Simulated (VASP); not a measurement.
# Lattice of Li2CoCl4 across functionals and dispersion corrections

How much does the cell of Li2CoCl4 depend on the functional? The levels: LDA, PBEsol, r2SCAN, r2SCAN + rVV10 and BLYP + D3(BJ). The start is a computed cell from the Materials Project.

Method: LDA, spin-polarised from a ferromagnetic start (one magnetic atom a cell); plane waves and PAW (Li_sv, Co, Cl), in the first sound run; inputs show where later runs differ, in VASP 6.6.1.

Report form: the programs' logs are mostly left out.

**1. Set-up**

Before any relaxation, the start is as follows. Symmetry: Cmmm, No. 65, orthorhombic system. The conventional cell has a = 7.238 Å, b = 9.831 Å, c = 3.589 Å, α = 90.00°, β = 90.00°, γ = 90.00°. Nearest to Li lie 6 Cl at 2.46 to 2.55 Å. Nearest to Co lie 6 Cl at 2.30 to 2.44 Å. Nearest to Cl lie 2 Co at 2.44 Å and 2 Li at 2.46 Å. Nearest to Cl lie 1 Co at 2.30 Å and 4 Li at 2.55 Å. Farther neighbours and most contacts between anions are not listed.

**2. Relaxation with LDA**

The start need not lie at this functional's minimum. ISIF = 3 frees volume, shape and positions, and EDIFFG sets the threshold on forces and stress at which the search stops. LDA, the lowest rung, knows the local density alone.

INCAR reads:

```
SYSTEM = Li2CoCl4
PREC = Accurate
ENCUT = 700
EDIFF = 1E-06
NELM = 100
ISMEAR = -1
SIGMA = 0.05
LREAL = .FALSE.
ALGO = Normal
GGA = CA
NBANDS = 34
ISPIN = 2
MAGMOM = 0 0 2 0 0 0 0
LASPH = .TRUE.
LMAXMIX = 4
LORBIT = 11
LWAVE = .FALSE.
LCHARG = .FALSE.
KPAR = 8
IBRION = 2
NSW = 60
ISIF = 3
EDIFFG = -0.01
```

POSCAR reads:

```
Li2CoCl4
1.0
    3.6192217400     -4.9155678900      0.0000000000
    3.6192217400      4.9155678900      0.0000000000
    0.0000000000      0.0000000000      3.5894800800
Li Co Cl
2 1 4
Direct
    0.5000000000      0.0000000000      0.5000000000
    0.0000000000      0.5000000000      0.5000000000
    0.0000000000      0.0000000000      0.0000000000
    0.7713001700      0.7713001700      0.5000000000
    0.7664696000      0.2335304000      0.0000000000
    0.2286998300      0.2286998300      0.5000000000
    0.2335304000      0.7664696000      0.0000000000
```

KPOINTS reads:

```
Automatic mesh
0
Gamma
4 4 6
0 0 0
```

The projector-augmented-wave data sets are Li_sv, Co and Cl (PBE family, release 64).

Command:

```console
> mpirun -np 8 vasp_std
```

The job ended after 6.5 min (8 MPI ranks of Intel Xeon 6975P-C (Granite Rapids), shared host; peak memory 3.7 GiB).

The cell holds one magnetic atom, so no antiferromagnetic order fits into it. Experiment finds antiferromagnetic order in this phase (below 6.8 K, arxiv:2307.06899), so this ferromagnetic run describes another state. The k-mesh is coarse for a metal. The PAW data sets were made with PBE, though LDA sets exist; this is a small mismatch. The run keeps the 8 symmetry operations of its start, so it cannot find a distortion of lower symmetry.

Relaxation path:

```csv
step,energy less that of the first step (eV),largest force (eV/Å),pressure (GPa),volume (Å³)
1,0.0000,0.2819,-1.91,127.72
2,-0.0693,0.3081,-0.68,123.73
3,-0.0896,0.3273,0.53,120.64
4,-0.1105,0.1598,-0.04,120.77
5,-0.1141,0.0932,-0.35,120.83
6,-0.1169,0.0793,-0.16,120.00
7,-0.1188,0.0584,0.13,118.82
8,-0.1188,0.0561,0.14,118.62
9,-0.1187,0.0491,0.25,118.22
10,-0.1188,0.0522,0.20,118.50
11,-0.1193,0.0280,-0.08,118.65
12,-0.1194,0.0126,-0.01,118.61
13,-0.1196,0.0053,0.01,118.60
```

```csv
"conventional cell, symmetrised",before,after,change
a (Å),7.238,7.012,-3.1 %
b (Å),9.831,9.898,+0.7 %
c (Å),3.589,3.418,-4.8 %
volume (Å³/atom),18.25,16.94,-7.1 %
```

The atoms that moved most (Å, as changes of fractional coordinates times the final cell):

```csv
atom,dx,dy,dz,length
Cl5,0.000,0.072,0.000,0.072
Cl7,0.000,-0.072,0.000,0.072
Cl6,0.034,0.000,0.000,0.034
Cl4,-0.034,0.000,0.000,0.034
```

Final coordinates:

```xyz
7
Lattice="3.5062 -4.9488 0.0000 3.5062 4.9488 0.0000 0.0000 0.0000 3.4175" Properties=species:S:1:pos:R:3 pbc="T T T"
Li    1.7531   -2.4744    1.7088
Li    1.7531    2.4744    1.7088
Co    0.0000    0.0000    0.0000
Cl    5.3742    0.0000    1.7088
Cl    3.5062   -2.5658    0.0000
Cl    1.6381    0.0000    1.7088
Cl    3.5062    2.5658    0.0000
```

Numbers from this step:

```
electrons                                         : 43
bands                                             : 34
irreducible k-points                              : 28
symmetry operations                               : 8
free energy (TOTEN)                               : -30.33 eV
energy at zero smearing                           : -30.30 eV
Fermi energy                                      : 3.317 eV
pressure                                          : 0.007076 GPa
moment of the cell, from the last line of the log : 2.991 μB
metallic                                          : yes
SCF cycles over all ionic steps                   : 165
```

Spin moment in the PAW sphere by atom:

```csv
atom,spin moment in the PAW sphere (μB)
Li1,0.00
Li2,0.00
Co3,2.40
Cl4,0.14
Cl5,0.07
Cl6,0.14
Cl7,0.07
```

It ends with a largest force of 0.005 eV/Å and a pressure of 0.01 GPa. The conventional cell has a = 7.012, b = 9.898 and c = 3.418 Å.

**3. Relaxation with PBEsol**

This step: PBEsol, spin-polarised from a ferromagnetic start (one magnetic atom a cell); plane waves and PAW (Li_sv, Co, Cl) (VASP 6.6.1).

PBEsol restores the gradient expansion of exchange and is tuned for the cells of solids.

Edit INCAR of step 2 so:

```diff
@@ -9,3 +9,3 @@
 ALGO = Normal
-GGA = CA
+GGA = PS
 NBANDS = 34
```

POSCAR is that of step 2.

KPOINTS is that of step 2.

Command:

```console
> mpirun -np 8 vasp_std
```

Wall time 6 min (8 MPI ranks); peak memory 4.7 GiB.

The PAW data sets were made with PBE, which is usual practice but a small mismatch for other functionals.

Relaxation path:

```csv
step,energy less that of the first step (eV),largest force (eV/Å),pressure (GPa),volume (Å³)
1,0.0000,0.4552,0.60,127.72
2,-0.0390,0.1612,-0.35,128.96
3,-0.0470,0.1203,-0.99,129.97
4,-0.0597,0.0291,-0.30,127.94
5,-0.0605,0.0780,-0.07,127.33
6,-0.0621,0.0588,-0.03,127.04
7,-0.0632,0.0153,0.10,126.17
8,-0.0634,0.0184,0.06,126.44
9,-0.0635,0.0079,-0.04,126.63
```

```csv
"conventional cell, symmetrised",before,after,change
a (Å),7.238,7.189,-0.7 %
b (Å),9.831,10.126,+3.0 %
c (Å),3.589,3.479,-3.1 %
volume (Å³/atom),18.25,18.09,-0.9 %
```

The atoms that moved most (Å, as changes of fractional coordinates times the final cell):

```csv
atom,dx,dy,dz,length
Cl7,0.000,-0.050,0.000,0.050
Cl5,0.000,0.050,0.000,0.050
Cl6,0.006,0.000,0.000,0.006
Cl4,-0.006,0.000,0.000,0.006
```

The relaxed structure:

```
Li Co Cl
1.0
     3.59427   -5.06285    0.00000
     3.59427    5.06285    0.00000
     0.00000    0.00000    3.47941
Li Co Cl
2 1 4
Direct
  0.50000 0.00000 0.50000
  0.00000 0.50000 0.50000
  0.00000 0.00000 0.00000
  0.77053 0.77053 0.50000
  0.76149 0.23851 0.00000
  0.22947 0.22947 0.50000
  0.23851 0.76149 0.00000
```

Numbers from this step:

| Quantity | Value |
| --- | --- |
| free energy (TOTEN) | -28.51 eV |
| energy at zero smearing | -28.49 eV |
| Fermi energy | 2.906 eV |
| pressure | -0.04461 GPa |
| moment of the cell, from the last line of the log | 3.000 μB |
| SCF cycles over all ionic steps | 131 |

Spin moment in the PAW sphere by atom:

```csv
atom,spin moment in the PAW sphere (μB)
Li1,0.00
Li2,0.00
Co3,2.47
Cl4,0.13
Cl5,0.06
Cl6,0.13
Cl7,0.06
```

It ends at 18.09 Å³/atom, -0.9 % from the start, with -0.04 GPa left. The conventional cell has a = 7.189, b = 10.126 and c = 3.479 Å.

**4. Relaxation with r2SCAN**

This step: r2SCAN, spin-polarised from a ferromagnetic start (one magnetic atom a cell); plane waves and PAW (Li_sv, Co, Cl) (VASP 6.6.1).

r2SCAN adds the kinetic-energy density, costs more than a GGA and is run with LASPH.

Edit INCAR of step 3 so:

```diff
@@ -9,3 +9,4 @@
 ALGO = Normal
-GGA = PS
+METAGGA = R2SCAN
+LASPH = .TRUE.
 NBANDS = 34
@@ -13,3 +14,2 @@
 MAGMOM = 0 0 2 0 0 0 0
-LASPH = .TRUE.
 LMAXMIX = 4
```

POSCAR is that of step 3.

KPOINTS is that of step 3.

Command:

```console
> mpirun -np 8 vasp_std
```

Elapsed: 18 min, on 8 MPI ranks; peak memory 5 GiB.

The gap is read on the k-mesh alone, so it is an upper bound where the band edges lie off the mesh.

Relaxation path:

```csv
step,energy less that of the first step (eV),largest force (eV/Å),pressure (GPa),volume (Å³)
1,0.0000,0.9143,2.62,127.72
2,-0.1404,0.1344,-0.62,133.26
3,-0.1416,0.1358,-0.99,134.07
4,-0.1623,0.0327,-0.42,132.35
5,-0.1670,0.0675,-0.08,131.43
6,-0.1676,0.1054,0.08,131.00
7,-0.1688,0.0625,-0.02,131.03
8,-0.1689,0.0566,-0.20,131.07
9,-0.1692,0.0351,-0.12,131.05
10,-0.1697,0.0252,-0.03,130.69
11,-0.1698,0.0224,0.01,130.58
12,-0.1699,0.0198,0.06,130.35
13,-0.1702,0.0160,0.01,130.41
14,-0.1703,0.0171,-0.04,130.47
15,-0.1705,0.0038,0.04,130.33
```

```csv
"conventional cell, symmetrised",before,after,change
a (Å),7.238,7.153,-1.2 %
b (Å),9.831,10.366,+5.4 %
c (Å),3.589,3.515,-2.1 %
volume (Å³/atom),18.25,18.62,+2.0 %
```

The atoms that moved most (Å, as changes of fractional coordinates times the final cell):

```csv
atom,dx,dy,dz,length
Cl7,0.000,-0.059,0.000,0.059
Cl5,0.000,0.059,0.000,0.059
Cl6,0.031,0.000,0.000,0.031
Cl4,-0.031,0.000,0.000,0.031
```

The relaxed structure:

```xyz
7
Lattice="3.5765 -5.1832 0.0000 3.5765 5.1832 0.0000 0.0000 0.0000 3.5153" Properties=species:S:1:pos:R:3 pbc="T T T"
Li    1.7883   -2.5916    1.7577
Li    1.7883    2.5916    1.7577
Co    0.0000    0.0000    0.0000
Cl    5.4858    0.0000    1.7577
Cl    3.5765   -2.7035    0.0000
Cl    1.6673    0.0000    1.7577
Cl    3.5765    2.7035    0.0000
```

A gap read on the k-mesh alone can miss the band edges.

Spin moment in the PAW sphere by atom:

```csv
atom,spin moment in the PAW sphere (μB)
Li1,0.00
Li2,0.00
Co3,2.61
Cl4,0.12
Cl5,0.03
Cl6,0.12
Cl7,0.03
```

It ends at 18.62 Å³/atom, +2.0 % from the start, with 0.04 GPa left. The conventional cell has a = 7.153, b = 10.366 and c = 3.515 Å.

**5. Relaxation with r2SCAN + rVV10**

This step: r2SCAN with rVV10, spin-polarised from a ferromagnetic start (one magnetic atom a cell); plane waves and PAW (Li_sv, Co, Cl) (VASP 6.6.1).

LUSE_VDW switches on a nonlocal correlation term for dispersion.

Edit INCAR of step 4 so:

```diff
@@ -10,2 +10,6 @@
 METAGGA = R2SCAN
+LUSE_VDW = .TRUE.
+IVDW_NL = 2
+BPARAM = 11.95
+CPARAM = 0.0093
 LASPH = .TRUE.
```

POSCAR is that of step 4.

KPOINTS is that of step 4.

Command:

```console
> mpirun -np 8 vasp_std
```

Elapsed: 45 min, on 8 MPI ranks; peak memory 7.6 GiB.

The steps of the relaxation:

```csv
step,energy less that of the first step (eV),largest force (eV/Å),pressure (GPa),volume (Å³)
1,0.0000,0.9281,1.85,127.72
2,-0.1288,0.1988,-0.79,131.61
3,-0.1326,0.0793,-1.36,132.66
4,-0.1587,0.0663,-0.57,130.11
5,-0.1631,0.1413,-0.17,128.94
6,-0.1635,0.1667,-0.03,128.57
7,-0.1663,0.1065,-0.07,128.18
8,-0.1678,0.0480,-0.10,127.81
9,-0.1671,0.0669,-0.14,127.05
10,-0.1681,0.0301,-0.10,127.55
11,-0.1689,0.0163,0.02,127.12
12,-0.1690,0.0189,0.06,127.01
13,-0.1691,0.0212,0.11,126.79
14,-0.1693,0.0111,0.00,126.97
15,-0.1693,0.0123,-0.02,126.99
16,-0.1693,0.0123,-0.01,126.97
17,-0.1694,0.0102,0.00,126.98
18,-0.1694,0.0097,0.00,126.98
```

```csv
"conventional cell, symmetrised",before,after,change
a (Å),7.238,7.083,-2.2 %
b (Å),9.831,10.258,+4.3 %
c (Å),3.589,3.495,-2.6 %
volume (Å³/atom),18.25,18.14,-0.6 %
```

The atoms that moved most (Å, as changes of fractional coordinates times the final cell):

```csv
atom,dx,dy,dz,length
Cl7,0.000,-0.078,0.000,0.078
Cl5,0.000,0.078,0.000,0.078
Cl6,0.050,0.000,0.000,0.050
Cl4,-0.050,0.000,0.000,0.050
```

Final coordinates:

```cif
data_structure
_symmetry_space_group_name_H-M 'P 1'
_symmetry_Int_Tables_number 1
_cell_length_a 6.2329
_cell_length_b 6.2329
_cell_length_c 3.4953
_cell_angle_alpha 90.000
_cell_angle_beta 90.000
_cell_angle_gamma 110.754
_cell_volume 126.98
loop_
_atom_site_label
_atom_site_type_symbol
_atom_site_fract_x
_atom_site_fract_y
_atom_site_fract_z
_atom_site_occupancy
Li1 Li 0.50000 0.00000 0.50000 1
Li2 Li 0.00000 0.50000 0.50000 1
Co3 Co 0.00000 0.00000 0.00000 1
Cl4 Cl 0.76419 0.76419 0.50000 1
Cl5 Cl 0.75886 0.24114 0.00000 1
Cl6 Cl 0.23581 0.23581 0.50000 1
Cl7 Cl 0.24114 0.75886 0.00000 1
```

It ends at 18.14 Å³/atom, -0.6 % from the start, with 0.00 GPa left. The conventional cell has a = 7.083, b = 10.258 and c = 3.495 Å. Against plain r2SCAN, the dispersion term moves a by -1.0 %, b by -1.0 % and c by -0.6 %.

**6. Relaxation with BLYP + D3(BJ)**

This step: BLYP with D3(BJ), spin-polarised from a ferromagnetic start (one magnetic atom a cell); plane waves and PAW (Li_sv, Co, Cl) (VASP 6.6.1).

BLYP comes from molecular chemistry and underbinds dense solids. A dispersion term adds the long-range attraction that semilocal functionals lack. D3 with Becke-Johnson damping keeps a finite attraction at short range.

INCAR reads:

```
SYSTEM = Li2CoCl4
PREC = Accurate
ENCUT = 700
EDIFF = 1E-06
NELM = 100
ISMEAR = -1
SIGMA = 0.05
LREAL = .FALSE.
ALGO = Normal
GGA = B5
ALDAX = 1
AGGAX = 1
AGGAC = 1
ALDAC = 0
IVDW = 12
VDW_S6 = 1
VDW_S8 = 2.6996
VDW_A1 = 0.4298
VDW_A2 = 4.2359
NBANDS = 34
ISPIN = 2
MAGMOM = 0 0 2 0 0 0 0
LASPH = .TRUE.
LMAXMIX = 4
LORBIT = 11
LWAVE = .FALSE.
LCHARG = .FALSE.
KPAR = 8
IBRION = 2
NSW = 60
ISIF = 3
EDIFFG = -0.01
```

POSCAR is that of step 5.

KPOINTS is that of step 5.

Command:

```console
> mpirun -np 8 vasp_std
```

The job ended after 19 min (8 MPI ranks; peak memory 4.9 GiB; 2.1 h of CPU time).

It ends at 17.96 Å³/atom, -1.6 % from the start, with 0.01 GPa left. The conventional cell has a = 7.024, b = 10.001 and c = 3.579 Å.

**7. The cells as a table**

This step: relaxed cells at several levels; plane waves and PAW (VASP 6.6.1).

Derived from the runs above.

Lengths are those of the conventional cell; cost is the wall time of each run, as given at its step, times its ranks, without the set-up around it. Results by level, by row:

```csv
level,volume (Å³/atom),change from the start (%),a (Å),b (Å),c (Å),largest site moment (μB),cost (core minutes)
LDA,16.94,-7.1,7.012,9.898,3.418,2.402,52.1
PBEsol,18.09,-0.9,7.189,10.13,3.479,2.47,48.1
r2SCAN,18.62,2,7.153,10.37,3.515,2.612,141
r2SCAN + rVV10,18.14,-0.6,7.083,10.26,3.495,2.609,363
BLYP + D3(BJ),17.96,-1.6,7.024,10,3.579,2.498,155
```

**8. What came out**

| Quantity | Value |
| --- | --- |
| volume, LDA | 16.94 Å³/atom |
| volume, PBEsol | 18.09 Å³/atom |
| volume, r2SCAN | 18.62 Å³/atom |
| volume, r2SCAN + rVV10 | 18.14 Å³/atom |
| volume, BLYP + D3(BJ) | 17.96 Å³/atom |

**Reading.** For Li2CoCl4 the levels give volumes between 16.94 Å³/atom (LDA) and 18.62 Å³/atom (r2SCAN), a spread of 9.9 %, while the cost of the finished runs spans a factor of 7.5. The costs hold the number of ionic steps as well as the price of the functional. Adding rVV10 to r2SCAN changes the volume by -2.6 % (a by -1.0 %, b by -1.0 % and c by -0.6 %). Within 0.02 Å all end in space group Cmmm; the runs can't lower the symmetry of the start. Only the typed magnetic starts were tried, so the magnetic ground state may differ and with it the other results. Only ferromagnetic starts were used, while the crystal orders antiferromagnetically, so what depends on the order belongs to another state. Each is a single relaxation on the plane waves of the start cell, so larger changes of volume carry a basis-set error that was not tested here. Zero-point and thermal expansion are not included.

[Lines on the potential files, build, host, timing and source positions are cut from VASP's logs without a mark.]

[Logs are printed without paths, hosts, clocks, repeated set-up lines and the standing remarks that a program may print on its own settings, such as how far it seeks lower states.]

[Hosts, paths, dates, database ids (printed as entryN), source tags and the programs' standing remarks are cut or masked in the printed files.]

[A measured line is paired with the nearest computed mode of its activity, which favours agreement.]

[In band tables of VASP the shares of atoms and orbitals are scaled to a sum of 1 inside the atoms' spheres.]
